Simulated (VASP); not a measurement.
# Ba (P6/mmm) in VASP: single point with LDA

Aim: the single point of Ba with LDA.

Everything below comes from runs of VASP 6.6.1. Logs are shortened: lines on timing, memory, paths and dates and some standing lists are left out, and cuts for length are marked.

### 1 The structure

It takes space group P6/mmm (No. 191, hexagonal). Conventional cell: a = 6.996 Å, b = 6.996 Å, c = 3.909 Å, α = 90.00°, β = 90.00°, γ = 120.00°. Ba (site symmetry -6m2) has 5 Ba at 3.91 to 4.04 Å as nearest neighbours.

This isn't the form of Ba at room conditions, which is bcc.

### 2 Single point, LDA

INCAR

```
SYSTEM = Ba
ALGO = Fast ; EDIFF = 1E-6
ENCUT = 520 ; GGA = CA
ISIF = 2 ; ISMEAR = 0
LASPH = .TRUE. ; LCHARG = .FALSE.
LREAL = .FALSE. ; LWAVE = .FALSE.
NBANDS = 17 ; NELM = 60
PREC = Accurate ; SIGMA = 0.1
```

KPOINTS

```
k-points
0
G
  3 3 6
  0 0 0
```

POSCAR

```
Ba
1.0
    6.9960670700      0.0000000000      0.0000000000
   -3.4980335400      6.0587718100      0.0000000000
    0.0000000000      0.0000000000      3.9093935500
Ba
2
Direct
    0.3333333300      0.6666666700      0.5000000000
    0.6666666700      0.3333333300      0.5000000000
```

Potentials or basis: VASP PAW LDA potentials, release 64 (Ba_sv).

On the command line:

```console
cat potpaw_LDA.64/Ba_sv/POTCAR > POTCAR
mpirun -np 1 vasp_std > vasp.out
```

OUTCAR:

```text
SYSTEM = Ba
   EDIFF = 1E-6
   ENCUT = 520
   GGA = CA
   ISIF = 2
   ISMEAR = 0
   LASPH = .TRUE.
   LREAL = .FALSE.
   NELM = 60
   PREC = Accurate

 ion  position               nearest neighbor table
   1  0.333  0.667  0.500-   2 4.04   2 4.04   2 4.04
   2  0.667  0.333  0.500-   1 4.04   1 4.04   1 4.04

  LATTYP: Found a hexagonal cell.
 ALAT       =     6.9960670700
 C/A-ratio  =     0.5587987523

  Lattice vectors:

 A1 = (   6.9960670700,   0.0000000000,   0.0000000000)
 A2 = (  -3.4980335400,   6.0587718100,   0.0000000000)
 A3 = (   0.0000000000,   0.0000000000,   3.9093935500)

Analysis of symmetry for initial positions (statically):
=====================================================================
 Subroutine PRICEL returns:
 Original cell was already a primitive cell.

 Routine SETGRP: Setting up the symmetry group for a
 hexagonal supercell.

 Subroutine GETGRP returns: Found 24 space group operations
 (whereof 24 operations were pure point group operations)
 out of a pool of 24 trial point group operations.

The static configuration has the point symmetry D_6h.

Analysis of symmetry for dynamics (positions and initial velocities):
=====================================================================
 Subroutine PRICEL returns:
 Original cell was already a primitive cell.

 Routine SETGRP: Setting up the symmetry group for a
 hexagonal supercell.

 Subroutine GETGRP returns: Found 24 space group operations
 (whereof 24 operations were pure point group operations)
 out of a pool of 24 trial point group operations.

The dynamic configuration has the point symmetry D_6h.

 Subroutine INISYM returns: Found 24 space group operations
 (whereof 24 operations are pure point group operations),
 and found     1 'primitive' translations

----------------------------------------------------------------------------------------

                                     Primitive cell

  volume of cell :     165.7097

  direct lattice vectors                    reciprocal lattice vectors
     6.996067070  0.000000000  0.000000000     0.142937452  0.082524976  0.000000000
    -3.498033540  6.058771810  0.000000000     0.000000000  0.165049953  0.000000000
     0.000000000  0.000000000  3.909393550     0.000000000  0.000000000  0.255794150

  length of vectors
     6.996067070  6.996067073  3.909393550     0.165049953  0.165049953  0.255794150

  position of ions in fractional coordinates (direct lattice)
     0.333333330  0.666666670  0.500000000
     0.666666670  0.333333330  0.500000000

  ion indices of the primitive-cell ions
   primitive index   ion index
                 1           1
                 2           2

----------------------------------------------------------------------------------------

 KPOINTS: k-points

Automatic generation of k-mesh.
 Grid dimensions read from file:
 generate k-points for:    3    3    6

 Generating k-lattice:

  Cartesian coordinates                     Fractional coordinates (reciprocal lattice)
     0.047645817  0.027508325  0.000000000     0.333333333  0.000000000  0.000000000
     0.000000000  0.055016651  0.000000000     0.000000000  0.333333333  0.000000000
     0.000000000  0.000000000  0.042632358     0.000000000  0.000000000  0.166666667

  Length of vectors
     0.055016651  0.055016651  0.042632358

  Shift w.r.t. Gamma in fractional coordinates (k-lattice)
     0.000000000  0.000000000  0.000000000

 Subroutine IBZKPT returns following result:
 ===========================================

 Found     12 irreducible k-points:

 Following reciprocal coordinates:
            Coordinates               Weight
  0.000000  0.000000  0.000000      1.000000
  0.333333  0.000000  0.000000      6.000000
  0.333333  0.333333  0.000000      2.000000
  0.000000  0.000000  0.166667      2.000000
  0.333333  0.000000  0.166667     12.000000
  0.333333  0.333333  0.166667      4.000000
  0.000000  0.000000  0.333333      2.000000
  0.333333  0.000000  0.333333     12.000000
  0.333333  0.333333  0.333333      4.000000
  0.000000  0.000000  0.500000      1.000000
  0.333333  0.000000  0.500000      6.000000
  0.333333  0.333333  0.500000      2.000000
   k-points           NKPTS =     12   k-points in BZ     NKDIM =     12   number of bands    NBANDS=     17
   number of dos      NEDOS =    301   number of ions     NIONS =      2
   total plane-waves  NPLWV =  87480
   dimension x,y,z NGX =    54 NGY =   54 NGZ =   30
   dimension x,y,z NGXF=   108 NGYF=  108 NGZF=   60
   ions per type =               2
   NGX,Y,Z   is equivalent  to a cutoff of  12.83, 12.83, 12.76 a.u.
   NGXF,Y,Z  is equivalent  to a cutoff of  25.66, 25.66, 25.51 a.u.
 SYSTEM =  Ba
   PREC   = accura    normal or accurate (medium, high low for compatibility)
   ISTART =      0    job   : 0-new  1-cont  2-samecut
   ICHARG =      2    charge: 1-file 2-atom 10-const
   ISPIN  =      1    spin polarized calculation?
   LNONCOLLINEAR =      F non collinear calculations
   LSORBIT =      F    spin-orbit coupling
   LASPH  =      T    aspherical Exc in radial PAW
   ENCUT  =  520.0 eV  38.22 Ry    6.18 a.u.  13.01 13.01  7.27*2*pi/ulx,y,z
   NELM   =     60;   NELMIN=  2; NELMDL= -5     # of ELM steps
   EDIFF  = 0.1E-05   stopping-criterion for ELM
   LREAL  =      F    real-space projection
   EDIFFG = 0.1E-04   stopping-criterion for IOM
   NSW    =      0    number of steps for IOM
   IBRION =     -1    ionic relax: 0-MD 1-quasi-New 2-CG
   NFREE  =      0    steps in history (QN), initial steepest desc. (CG)
   ISIF   =      2    stress and relaxation
   ISYM   =      2    0-nonsym 1-usesym 2-fastsym
   POTIM  = 0.5000    time-step for ionic-motion
   TEBEG  =    0.0;   TEEND  =   0.0 temperature during run
   PSTRESS=    0.0 pullay stress
   NELECT =      20.0000    total number of electrons
   NUPDOWN=      -1.0000    fix difference up-down
   EMIN   =  10.00;   EMAX   =-10.00  energy-range for DOS
   EFERMI =   0.00;   METHOD = LEGACY
   ISMEAR =     0;   SIGMA  =   0.10  broadening in eV -4-tet -1-fermi 0-gaus
   EFERMI_NEDOS =   21; number of points for ismear=-14 and -15
   IALGO  =     68    algorithm
   IMIX   =      4    mixing-type and parameters
     AMIX     =   0.40;   BMIX     =  1.00
     AMIX_MAG =   1.60;   BMIX_MAG =  1.00
  volume/ion in A,a.u.               =      82.85       559.13
  Fermi-wavevector in a.u.,A,eV,Ry     =   0.809038  1.528860  8.905588  0.654542
  Thomas-Fermi vector in A             =   1.917955
   LORBIT       =      0    0 simple, 1 ext, 2 COOP (PROOUT), +10 PAW based schemes
   GGA     = CA    functional components
   LHFCALC =     F    Hartree Fock is set to
   AEXX    =    0.0000 exact exchange contribution
   IVDW    =     0    specifies the selected vdW correction
   LEPSILON=     F    determine dielectric tensor
   LRPA    =     F    only Hartree local field effects (RPA)
 non-spin polarized calculation
 RMM-DIIS sequential band-by-band and
 Gauss-broadening in eV      SIGMA  =   0.10
  energy-cutoff  :      520.00
  volume of cell :      165.71
 maximum number of plane-waves:      4485
 NGX is ok and might be reduce to    54
   NGX = 25   NGY = 25   NGZ = 15

 number of electron      20.0000003 magnetization

 Free energy of the ion-electron system (eV)
  ---------------------------------------------------
  ext. energy  EPLUGINS =         0.00000000
  ---------------------------------------------------
  free energy    TOTEN  =        -2.87400694 eV

  energy without entropy =       -2.82190003  energy(sigma->0) =       -2.84795349

 E-fermi :   0.3968     XC(G=0):  -6.5543

 val. band max:        0.3910756314   @ k =   0.3333   0.3333   0.3333
 cond. band min:       0.4240902223   @ k =   0.3333   0.0000   0.1667
 fundamental gap:      0.0330145909
 Fermi energy:         0.3968113289

 k-point     1 :       0.0000    0.0000    0.0000
  band No.  band energies     occupation
      1     -28.8176      2.00000
      2     -28.7476      2.00000
      3     -14.2254      2.00000
      4     -14.2254      2.00000
      5     -13.8268      2.00000
      6     -13.8268      2.00000
[... 9 lines left out ...]
     16       3.5579      0.00000
     17       3.5591      0.00000

 k-point     2 :       0.3333    0.0000    0.0000
  band No.  band energies     occupation
      1     -28.8029      2.00000
      2     -28.7625      2.00000
      3     -14.2502      2.00000
      4     -14.1610      2.00000
      5     -13.8960      2.00000
      6     -13.7987      2.00000
[... 9 lines left out ...]
     16       3.4556      0.00000
     17       3.4849      0.00000

 k-point     3 :       0.3333    0.3333    0.0000
  band No.  band energies     occupation
      1     -28.7828      2.00000
      2     -28.7828      2.00000
      3     -14.2747      2.00000
      4     -14.0299      2.00000
      5     -14.0299      2.00000
      6     -13.7721      2.00000
[... 9 lines left out ...]
     16       2.1480      0.00000
     17       3.3499      0.00000

 k-point     4 :       0.0000    0.0000    0.1667
  band No.  band energies     occupation
      1     -28.8012      2.00000
      2     -28.7317      2.00000
      3     -14.2003      2.00000
      4     -14.2003      2.00000
      5     -13.8068      2.00000
      6     -13.8068      2.00000
[... 9 lines left out ...]
     16       2.5801      0.00000
     17       2.5801      0.00000

 k-point     5 :       0.3333    0.0000    0.1667
  band No.  band energies     occupation
      1     -28.7866      2.00000
      2     -28.7465      2.00000
      3     -14.2246      2.00000
      4     -14.1366      2.00000
      5     -13.8757      2.00000
      6     -13.7793      2.00000
[... 9 lines left out ...]
     16       2.8669      0.00000
     17       2.8785      0.00000

 k-point     6 :       0.3333    0.3333    0.1667
  band No.  band energies     occupation
      1     -28.7666      2.00000
      2     -28.7666      2.00000
      3     -14.2486      2.00000
      4     -14.0075      2.00000
      5     -14.0075      2.00000
      6     -13.7533      2.00000
[... 9 lines left out ...]
     16       2.1954      0.00000
     17       3.2551      0.00000

 k-point     7 :       0.0000    0.0000    0.3333
  band No.  band energies     occupation
      1     -28.7680      2.00000
      2     -28.6996      2.00000
      3     -14.1646      2.00000
      4     -14.1493      2.00000
      5     -14.1493      2.00000
      6     -14.0476      2.00000
[... 9 lines left out ...]
     16       2.3110      0.00000
     17       2.6932      0.00000

 k-point     8 :       0.3333    0.0000    0.3333
  band No.  band energies     occupation
      1     -28.7537      2.00000
      2     -28.7142      2.00000
      3     -14.1725      2.00000
      4     -14.1403      2.00000
      5     -14.0897      2.00000
      6     -14.0694      2.00000
[... 9 lines left out ...]
     16       2.5985      0.00000
     17       2.9954      0.00000

 k-point     9 :       0.3333    0.3333    0.3333
  band No.  band energies     occupation
      1     -28.7340      2.00000
      2     -28.7340      2.00000
      3     -14.1954      2.00000
      4     -14.1071      2.00000
      5     -14.1071      2.00000
      6     -13.9604      2.00000
[... 9 lines left out ...]
     16       3.1182      0.00000
     17       3.2825      0.00000

 k-point    10 :       0.0000    0.0000    0.5000
  band No.  band energies     occupation
      1     -28.7512      2.00000
      2     -28.6834      2.00000
      3     -14.3441      2.00000
      4     -14.2174      2.00000
      5     -14.1234      2.00000
      6     -14.1234      2.00000
[... 9 lines left out ...]
     16       2.3308      0.00000
     17       2.3558      0.00000

 k-point    11 :       0.3333    0.0000    0.5000
  band No.  band energies     occupation
      1     -28.7370      2.00000
      2     -28.6979      2.00000
      3     -14.3176      2.00000
      4     -14.2445      2.00000
      5     -14.1460      2.00000
      6     -14.0612      2.00000
[... 9 lines left out ...]
     16       2.5408      0.00000
     17       3.2924      0.00000

 k-point    12 :       0.3333    0.3333    0.5000
  band No.  band energies     occupation
      1     -28.7175      2.00000
      2     -28.7175      2.00000
      3     -14.2812      2.00000
      4     -14.2812      2.00000
      5     -14.1683      2.00000
      6     -13.9376      2.00000
[... 9 lines left out ...]
     16       3.3257      0.00000
     17       3.4766      0.00000

------------------------ aborting loop because EDIFF is reached ----------------------------------------

  FORCE on cell =-STRESS in cart. coord.  units (eV):
  Direction    XX          YY          ZZ          XY          YZ          ZX
  --------------------------------------------------------------------------------------
  -------------------------------------------------------------------------------------
  Total       -0.3454590     -0.3454590     -1.0125564      0.0000000     -0.0000000      0.0000000
  in kB       -3.3400970     -3.3400970     -9.7899809      0.0000000     -0.0000000      0.0000000
  external PRESSURE =      -5.4900583 kB  Pullay stress =       0.0000000 kB

 VOLUME and BASIS-vectors are now :
 -----------------------------------------------------------------------------
  energy-cutoff  :      520.00
  volume of cell :      165.71
      direct lattice vectors                 reciprocal lattice vectors
     6.996067070  0.000000000  0.000000000     0.142937452  0.082524976  0.000000000
    -3.498033540  6.058771810  0.000000000     0.000000000  0.165049953  0.000000000
     0.000000000  0.000000000  3.909393550     0.000000000  0.000000000  0.255794150

 POSITION                                       TOTAL-FORCE (eV/Angst)
 -----------------------------------------------------------------------------------
     -0.00000      4.03918      1.95470         0.000000     -0.000000      0.000000
      3.49803      2.01959      1.95470        -0.000000      0.000000      0.000000
 -----------------------------------------------------------------------------------
    total drift:                               -0.000000      0.000000      0.000000

  FREE ENERGIE OF THE ION-ELECTRON SYSTEM (eV)
  ---------------------------------------------------
  free  energy   TOTEN  =        -2.8740069438 eV

  energy  without entropy=       -2.8219000284  energy(sigma->0) =       -2.84795349
```

It took 18 s on 1 thread of Intel Xeon 6975P-C (Granite Rapids), shared host; peak memory 0.22 GiB.

What came out:

```yaml
Free_energy: -2.8740 eV
Pressure: -0.5 GPa
Band_gap_on_the_k_mesh: none (metal or under the smearing width)
```

Stress tensor (GPa, compression positive):
```
-0.33  0.00  0.00
 0.00 -0.33  0.00
 0.00  0.00 -0.98
```
